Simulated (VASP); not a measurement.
# SrMg3 (Pm-3m) in VASP: a series of runs

Runs on SrMg3. Level: PBEsol. Tasks: single point.

Program: VASP 6.6.1. These are calculated values, not measurements. Logs are shortened: lines on timing, memory, paths and dates and some standing lists are left out, and cuts for length are marked.

## Step 1: The cell of the first run

Symmetry: Pm-3m, No. 221, cubic system. The conventional cell has a = 5.032 Å, b = 5.032 Å, c = 5.032 Å, α = 90.00°, β = 90.00°, γ = 90.00°. Within 4.7 Å of Sr (site symmetry m-3m) lie 12 Mg at 3.56 Å. Within 4.7 Å of Mg (site symmetry 4/mmm) lie 4 Sr at 3.56 Å and 8 Mg at 3.56 Å.

## Step 2: Single point, PBEsol (strained)

Input file INCAR:

```
PREC = Accurate
ENCUT = 520
EDIFF = 1E-7
ISMEAR = 0
SIGMA = 0.1
LREAL = False
LASPH = True
NELM = 60
ALGO = Fast
ISIF = 2
LWAVE = False
LCHARG = True
GGA = PS
LELF = True
LVHAR = True
NBANDS = 16
```

Input file KPOINTS:

```
Automatic mesh
0
Gamma
  8 8 8
```

Input file POSCAR:

```
SrMg3
1.0
    5.0323316974      0.0000000000      0.0000000000
    0.0000000000      5.0323316974      0.0000000000
    0.0000000000      0.0000000000      5.0323316974
Sr Mg
1 3
Direct
    0.0000000000      0.0000000000      0.0000000000
    0.5000000000      0.5000000000      0.0000000000
    0.5000000000      0.0000000000      0.5000000000
    0.0000000000      0.5000000000      0.5000000000
```

Potentials or basis: VASP PAW PBE potentials, release 64 (Sr_sv, Mg).

Run with:

```sh
> cat potpaw_PBE.64/Sr_sv/POTCAR potpaw_PBE.64/Mg/POTCAR > POTCAR
> mpirun -np 1 vasp_std > vasp.out
```

OUTCAR:

```text
PREC = Accurate
   ENCUT = 520
   EDIFF = 1E-7
   ISMEAR = 0
   LREAL = False
   LASPH = True
   NELM = 60
   ISIF = 2
   GGA = PS

 ion  position               nearest neighbor table
   1  0.000  0.000  0.000-   2 3.56   3 3.56   4 3.56   3 3.56   4 3.56   2 3.56   4 3.56   4 3.56
                             2 3.56   3 3.56   3 3.56   2 3.56
   2  0.500  0.500  0.000-   1 3.56   3 3.56   4 3.56   3 3.56   4 3.56   1 3.56   3 3.56   3 3.56
                             1 3.56   4 3.56   4 3.56   1 3.56
   3  0.500  0.000  0.500-   1 3.56   2 3.56   4 3.56   1 3.56   2 3.56   2 3.56   4 3.56   2 3.56
                             1 3.56   4 3.56   1 3.56   4 3.56
   4  0.000  0.500  0.500-   1 3.56   2 3.56   3 3.56   1 3.56   2 3.56   1 3.56   3 3.56   1 3.56
                             2 3.56   3 3.56   2 3.56   3 3.56

  LATTYP: Found a simple cubic cell.
 ALAT       =     5.0323316974

  Lattice vectors:

 A1 = (   5.0323316974,   0.0000000000,   0.0000000000)
 A2 = (   0.0000000000,   5.0323316974,   0.0000000000)
 A3 = (   0.0000000000,   0.0000000000,   5.0323316974)

Analysis of symmetry for initial positions (statically):
=====================================================================
 Subroutine PRICEL returns:
 Original cell was already a primitive cell.

 Routine SETGRP: Setting up the symmetry group for a
 simple cubic supercell.

 Subroutine GETGRP returns: Found 48 space group operations
 (whereof 48 operations were pure point group operations)
 out of a pool of 48 trial point group operations.

The static configuration has the point symmetry O_h .

Analysis of symmetry for dynamics (positions and initial velocities):
=====================================================================
 Subroutine PRICEL returns:
 Original cell was already a primitive cell.

 Routine SETGRP: Setting up the symmetry group for a
 simple cubic supercell.

 Subroutine GETGRP returns: Found 48 space group operations
 (whereof 48 operations were pure point group operations)
 out of a pool of 48 trial point group operations.

The dynamic configuration has the point symmetry O_h .

 Subroutine INISYM returns: Found 48 space group operations
 (whereof 48 operations are pure point group operations),
 and found     1 'primitive' translations

----------------------------------------------------------------------------------------

                                     Primitive cell

  volume of cell :     127.4406

[... 90 lines left out ...]
   ENCUT  =  520.0 eV  38.22 Ry    6.18 a.u.   9.36  9.36  9.36*2*pi/ulx,y,z
   NELM   =     60;   NELMIN=  2; NELMDL= -5     # of ELM steps
   EDIFF  = 0.1E-06   stopping-criterion for ELM
   LREAL  =      F    real-space projection
   EDIFFG = 0.1E-05   stopping-criterion for IOM
   NSW    =      0    number of steps for IOM
   IBRION =     -1    ionic relax: 0-MD 1-quasi-New 2-CG
   NFREE  =      0    steps in history (QN), initial steepest desc. (CG)
   ISIF   =      2    stress and relaxation
   ISYM   =      2    0-nonsym 1-usesym 2-fastsym
   POTIM  = 0.5000    time-step for ionic-motion
   TEBEG  =    0.0;   TEEND  =   0.0 temperature during run
   PSTRESS=    0.0 pullay stress
   NELECT =      16.0000    total number of electrons
   NUPDOWN=      -1.0000    fix difference up-down
   EMIN   =  10.00;   EMAX   =-10.00  energy-range for DOS
   EFERMI =   0.00;   METHOD = LEGACY
   ISMEAR =     0;   SIGMA  =   0.10  broadening in eV -4-tet -1-fermi 0-gaus
   EFERMI_NEDOS =   21; number of points for ismear=-14 and -15
   IALGO  =     68    algorithm
   IMIX   =      4    mixing-type and parameters
     AMIX     =   0.40;   BMIX     =  1.00
     AMIX_MAG =   1.60;   BMIX_MAG =  1.00
  volume/ion in A,a.u.               =      31.86       215.00
  Fermi-wavevector in a.u.,A,eV,Ry     =   0.819745  1.549094  9.142874  0.671982
  Thomas-Fermi vector in A             =   1.930605
   LORBIT       =      0    0 simple, 1 ext, 2 COOP (PROOUT), +10 PAW based schemes
   GGA     = PS    functional components
   LHFCALC =     F    Hartree Fock is set to
   AEXX    =    0.0000 exact exchange contribution
   IVDW    =     0    specifies the selected vdW correction
   LEPSILON=     F    determine dielectric tensor
   LRPA    =     F    only Hartree local field effects (RPA)
 non-spin polarized calculation
 RMM-DIIS sequential band-by-band and
 Gauss-broadening in eV      SIGMA  =   0.10
  energy-cutoff  :      520.00
  volume of cell :      127.44
 maximum number of plane-waves:      3468
 NGX is ok and might be reduce to    40
   NGX = 19   NGY = 19   NGZ = 19

 number of electron      16.0000000 magnetization

 Free energy of the ion-electron system (eV)
  ---------------------------------------------------
  ext. energy  EPLUGINS =         0.00000000
  ---------------------------------------------------
  free energy    TOTEN  =        -6.85500322 eV

  energy without entropy =       -6.83578951  energy(sigma->0) =       -6.84539637

 E-fermi :   1.7095     XC(G=0):  -8.0225

 val. band max:        1.6899138979   @ k =   0.3750   0.2500   0.1250
 cond. band min:       1.7109027743   @ k =   0.3750   0.2500   0.1250
 fundamental gap:      0.0209888764
 Fermi energy:         1.7094970676

 k-point     1 :       0.0000    0.0000    0.0000
  band No.  band energies     occupation
      1     -33.9377      2.00000
      2     -15.9909      2.00000
      3     -15.9909      2.00000
      4     -15.9909      2.00000
      5      -3.6747      2.00000
      6       1.1740      2.00000
[... 433 lines left out ...]
      3     -16.0096      2.00000
      4     -15.9906      2.00000
      5      -1.5030      2.00000
      6      -0.9854      2.00000
[... 8 lines left out ...]
     15       6.0265      0.00000
     16       6.3030      0.00000

 [... further k-points ...]
[... 5 lines left out ...]
  --------------------------------------------------------------------------------------
  -------------------------------------------------------------------------------------
  Total       -1.4674925     -1.4674925     -1.4674925      0.0000000      0.0000000      0.0000000
  in kB      -18.4492488    -18.4492488    -18.4492488      0.0000000      0.0000000      0.0000000
  external PRESSURE =     -18.4492488 kB  Pullay stress =       0.0000000 kB

 VOLUME and BASIS-vectors are now :
 -----------------------------------------------------------------------------
  energy-cutoff  :      520.00
  volume of cell :      127.44
      direct lattice vectors                 reciprocal lattice vectors
     5.032331697  0.000000000  0.000000000     0.198715041  0.000000000  0.000000000
     0.000000000  5.032331697  0.000000000     0.000000000  0.198715041  0.000000000
     0.000000000  0.000000000  5.032331697     0.000000000  0.000000000  0.198715041

 POSITION                                       TOTAL-FORCE (eV/Angst)
 -----------------------------------------------------------------------------------
      0.00000      0.00000      0.00000         0.000000      0.000000      0.000000
      2.51617      2.51617      0.00000         0.000000      0.000000      0.000000
      2.51617      0.00000      2.51617         0.000000      0.000000      0.000000
      0.00000      2.51617      2.51617         0.000000      0.000000      0.000000
 -----------------------------------------------------------------------------------
    total drift:                               -0.000000     -0.000000      0.000000

  FREE ENERGIE OF THE ION-ELECTRON SYSTEM (eV)
  ---------------------------------------------------
  free  energy   TOTEN  =        -6.8550032186 eV

  energy  without entropy=       -6.8357895148  energy(sigma->0) =       -6.84539637
```

OSZICAR:

```text
N       E                     dE             d eps       ncg     rms          rms(c)
DAV:   1     0.486597717713E+02    0.48660E+02   -0.58630E+03  1120   0.798E+02
DAV:   2    -0.386518094365E+01   -0.52525E+02   -0.49722E+02  1456   0.145E+02
DAV:   3    -0.691639792134E+01   -0.30512E+01   -0.30202E+01  1968   0.266E+01
DAV:   4    -0.698967899244E+01   -0.73281E-01   -0.73257E-01  1312   0.398E+00
DAV:   5    -0.699107781041E+01   -0.13988E-02   -0.13988E-02  1816   0.504E-01    0.201E+01
RMM:   6    -0.688587871826E+01    0.10520E+00   -0.88037E-02  1406   0.141E+00    0.106E+01
RMM:   7    -0.685737238832E+01    0.28506E-01   -0.11553E-01  1638   0.172E+00    0.554E-01
RMM:   8    -0.685466177437E+01    0.27106E-02   -0.12378E-02  1461   0.617E-01    0.151E-01
RMM:   9    -0.685494768852E+01   -0.28591E-03   -0.33872E-03  1670   0.243E-01    0.968E-02
RMM:  10    -0.685498155296E+01   -0.33864E-04   -0.58139E-04  1717   0.976E-02    0.468E-02
RMM:  11    -0.685499524122E+01   -0.13688E-04   -0.16158E-04  1746   0.514E-02    0.117E-02
RMM:  12    -0.685499936934E+01   -0.41281E-05   -0.49582E-05  1725   0.232E-02    0.352E-03
RMM:  13    -0.685500168854E+01   -0.23192E-05   -0.22260E-05  1791   0.139E-02    0.253E-03
RMM:  14    -0.685500251290E+01   -0.82436E-06   -0.96240E-06  1584   0.753E-03    0.209E-03
RMM:  15    -0.685500275944E+01   -0.24654E-06   -0.47144E-06  1348   0.612E-03    0.669E-03
RMM:  16    -0.685500307998E+01   -0.32054E-06   -0.25308E-06  1228   0.404E-03    0.690E-04
RMM:  17    -0.685500316185E+01   -0.81870E-07   -0.13989E-06  1095   0.253E-03    0.421E-04
RMM:  18    -0.685500321859E+01   -0.56737E-07   -0.84909E-07  1013   0.193E-03
   1 F= -.68550032E+01 E0= -.68453964E+01  d E =-.192137E-01
```

stdout:

```text
POSCAR found type information on POSCAR SrMg
 POSCAR found :  2 types and       4 ions
 scaLAPACK will be used
 -----------------------------------------------------------------------------
|                                                                             |
|                                                                             |
|     You enforced a specific xc type in the INCAR file but a different       |
|     I HOPE YOU KNOW WHAT YOU ARE DOING!                                     |
|                                                                             |
 -----------------------------------------------------------------------------

 LDA part: xc-table for (Slater+PW92), standard interpolation
 POSCAR, INCAR and KPOINTS ok, starting setup
 FFT: planning ... GRIDC
 FFT: planning ... GRID_SOFT
 FFT: planning ... GRID
 WAVECAR not read
 entering main loop
WARNING in EDDRMM: call to ZHEGV failed, returncode =   8  4     13
WARNING in EDDRMM: call to ZHEGV failed, returncode =   6  3      9
WARNING in EDDRMM: call to ZHEGV failed, returncode =   8  4      5
 num prob  num prob RMM:  17    -0.685500316185E+01   -0.81870E-07   -0.13989E-06  1095   0.253E-03    0.421E-04
 num prob  num prob  num prob  num prob  num prob  num prob RMM:  18    -0.685500321859E+01   -0.56737E-07   -0.84909E-07  1013   0.193E-03
```

It took 74 s on 1 thread of Intel Xeon Platinum 8375C at 2.90GHz (Ice Lake), shared host; peak memory 0.28 GiB.

Results:

```yaml
Free_energy: -6.8550 eV
Pressure: -1.8 GPa
Band_gap_on_the_k_mesh: zero (bands 8 and 9 overlap by 1.09 eV)
```

Caveat: the cell differs from its parent crystal (strained); the PAW data sets were made with another functional, which shifts forces and pressure a little.

## Step 3: Single point, PBEsol (strained)

Input file INCAR:

```
SYSTEM = SrMg3
PREC = Accurate
ENCUT = 520
EDIFF = 1E-7
ISMEAR = 0
SIGMA = 0.1
LREAL = .FALSE.
LASPH = .TRUE.
NELM = 80
ALGO = Normal
ISIF = 2
LWAVE = .FALSE.
LCHARG = .FALSE.
GGA = PS
NBANDS = 16
```

Input file KPOINTS:

```
Automatic mesh
0
G
  8 8 8
  0 0 0
```

Input file POSCAR:

```
SrMg3
1.0
    5.0725144338      0.0000000000      0.0000000000
    0.0000000000      5.0725144338      0.0000000000
    0.0000000000      0.0000000000      5.0725144338
Sr Mg
1 3
Direct
    0.0000000000      0.0000000000      0.0000000000
    0.5000000000      0.5000000000      0.0000000000
    0.5000000000      0.0000000000      0.5000000000
    0.0000000000      0.5000000000      0.5000000000
```

Potentials or basis: VASP PAW PBE potentials, release 64 (Sr_sv, Mg).

Run with:

```sh
> cat potpaw_PBE.64/Sr_sv/POTCAR potpaw_PBE.64/Mg/POTCAR > POTCAR
> mpirun -np 1 vasp_std > vasp.out
```

Run time: 52 s. Hardware: 1 thread of Intel Xeon Platinum 8375C at 2.90GHz (Ice Lake), shared host; peak memory 0.29 GiB.

Results (log left out):

| Property | Result |
| --- | --- |
| Free energy | -6.8155 eV |
| Pressure | -2.3 GPa |
| Band gap on the k mesh | zero (bands 8 and 9 overlap by 1.07 eV) |

Levels at points of the mesh, in eV from the Fermi level:
```tsv
k point	band 6	band 7	band 8	band 9	band 10	band 11
(0.00, 0.00, 0.00)	-0.53	-0.53	0.40	0.40	0.40	2.21
(0.50, 0.00, 0.00)	-3.65	0.36	0.41	0.41	1.63	2.20
(0.50, 0.50, 0.00)	-2.33	-2.33	-1.74	1.18	1.18	2.54
(0.50, 0.50, 0.50)	-1.87	-1.87	-1.17	-0.49	-0.49	-0.49
```

Caveat: the cell differs from its parent crystal (strained); the PAW data sets were made with another functional, which shifts forces and pressure a little.
